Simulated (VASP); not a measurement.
# Cr3B4: free energy less that at the narrowest width against gaussian width σ, fitted and tested on a withheld row

System: Cr3B4, 3 Cr and 4 B in the cell, space group Immm. From the study “Cr3B4: convergence with the k-mesh and smearing”.

Method: convergence of PBEsol results with the smearing; plane waves and PAW (VASP 6.6.1).

One cell and one 9×9×9 mesh.

Results; the value marked ? is withheld:

| Gaussian width σ (eV) | free energy less that at the narrowest width (meV/atom) |
| --- | --- |
| 0.01 | 0.00 |
| 0.05 | -0.44 |
| 0.1 | -1.92 |
| 0.2 | ? |
| 0.5 | -46.10 |

What free energy less that at the narrowest width should the row at gaussian width σ = 0.2 eV hold? Fit a suitable law to the other rows.

**Law.** In a metal whose density of states N is smooth at the Fermi level, smearing lowers the free energy by N σ²/4; the slope and curvature of N add a term in σ⁴, so the fit is a parabola in s = σ². In symbols, F = c0 + c1 s + c2 s², with free energy less that at the narrowest width in meV/atom.

**Fit.** Least squares on 4 rows gives c0 = 0.031595, c1 = -195.183 and c2 = 42.628.

| Gaussian width σ (eV) | s | computed | fit | computed − fit |
| --- | --- | --- | --- | --- |
| 0.01 | 1.000e-4 | 0.00 | 0.012 | -0.012 |
| 0.05 | 0.0025 | -0.44 | -0.456 | 0.016 |
| 0.1 | 0.01 | -1.92 | -1.916 | -0.004 |
| 0.5 | 0.25 | -46.10 | -46.100 | 0.000 |

The linear term gives N = 0.78 states per eV and atom, an average over the width; on a finite mesh the narrowest widths see single levels, not a smooth N.

**Prediction.** At gaussian width σ = 0.2 eV, s = 0.04, so the law predicts -7.708 meV/atom. The computed value is -7.46 meV/atom, 0.248 above the prediction. The row lies between fitted rows, so this is an interpolation.

Wall times in the study that this comes from, which may hold more runs than are used here (VASP, SCF, PBEsol, spin-polarised, Cr3B4, 7 atoms, cutoff 420 eV), all on 8 MPI ranks of Intel Xeon 6975P-C (Granite Rapids), shared host:

| k-mesh | runs | wall time |
| --- | --- | --- |
| 2×2×2 | 1 | 4.2 s |
| 3×3×3 | 1 | 4.8 s |
| 4×4×4 | 1 | 9.8 s |
| 5×5×5 | 1 | 11 s |
| 7×7×7 | 1 | 17 s |
| 9×9×9 | 12 | 33 to 44 s each |
| 11×11×11 | 1 | 50 s |
| 14×14×14 | 1 | 1.9 min |

[Hosts, paths, dates, database ids (printed as entryN), source tags and the programs' standing remarks are cut or masked in the printed files.]

[A measured line is paired with the nearest computed mode of its activity, which favours agreement.]

[In band tables of VASP the shares of atoms and orbitals are scaled to a sum of 1 inside the atoms' spheres.]
